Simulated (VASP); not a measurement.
Set up this calculation in VASP 6.6.1, as the native input.

```yaml
Task: single point
Functional: PBEsol
Potentials_or_basis: VASP PAW PBE potentials, release 54 (Ti_sv, Mg)
Cutoff: 520 eV
k_mesh: 6 × 6 × 6
Occupations: gaussian, width 0.02 eV
Spin: no spin polarisation
Further_INCAR_settings: ALGO = Normal; EDIFF = 1e-07
```

The structure of MgTi2 lies in POSCAR:

```
MgTi2
1.0
    2.5667306244      1.4819026169      4.8839331914
   -2.5667306244      1.4819026169      4.8839331914
    0.0000000000     -2.9638052339      4.8839331914
Ti Mg
4 2
Cartesian
   -1.6924109008     -0.0324635665      4.8839331914
    0.0000000000     -0.0000000001      7.3258997871
    0.8180911772      1.4819026169      4.8839331914
    0.8743197236     -1.4494390505      4.8839331914
    0.0000000000     -0.0000000001     12.2308579690
    0.0000000000      0.0000000000      2.4209416052
```

The cell comes from a database or a generator and needn't be the stable form of this composition.

One way to write it, as run:

INCAR

```
SYSTEM = MgTi2
PREC = Accurate
ENCUT = 520
EDIFF = 1E-7
ISMEAR = 0
SIGMA = 0.02
LREAL = .FALSE.
LASPH = .TRUE.
NELM = 60
ALGO = Normal
ISIF = 2
LWAVE = .FALSE.
LCHARG = .FALSE.
GGA = PS
```

KPOINTS

```
Automatic mesh
0
G
  6 6 6
  0 0 0
```

Potentials or basis: VASP PAW PBE potentials, release 54 (Ti_sv, Mg).

Run with:

```bash
$ cat potpaw_PBE.54/Ti_sv/POTCAR potpaw_PBE.54/Mg/POTCAR > POTCAR
$ mpirun -np 1 vasp_std > vasp.out
```

Results of the run:

* Pressure: -3.2 GPa
* Largest force: 0.039 eV/Å
* Band gap on the k mesh: none (metal or under the smearing width)

Caveat: the PAW data sets were made with another functional, which shifts forces and pressure a little.

Run time: 90 s on 1 thread of Intel(R) Xeon(R) 6975P-C (Granite Rapids), on a shared host, peak memory 0.3 GiB.
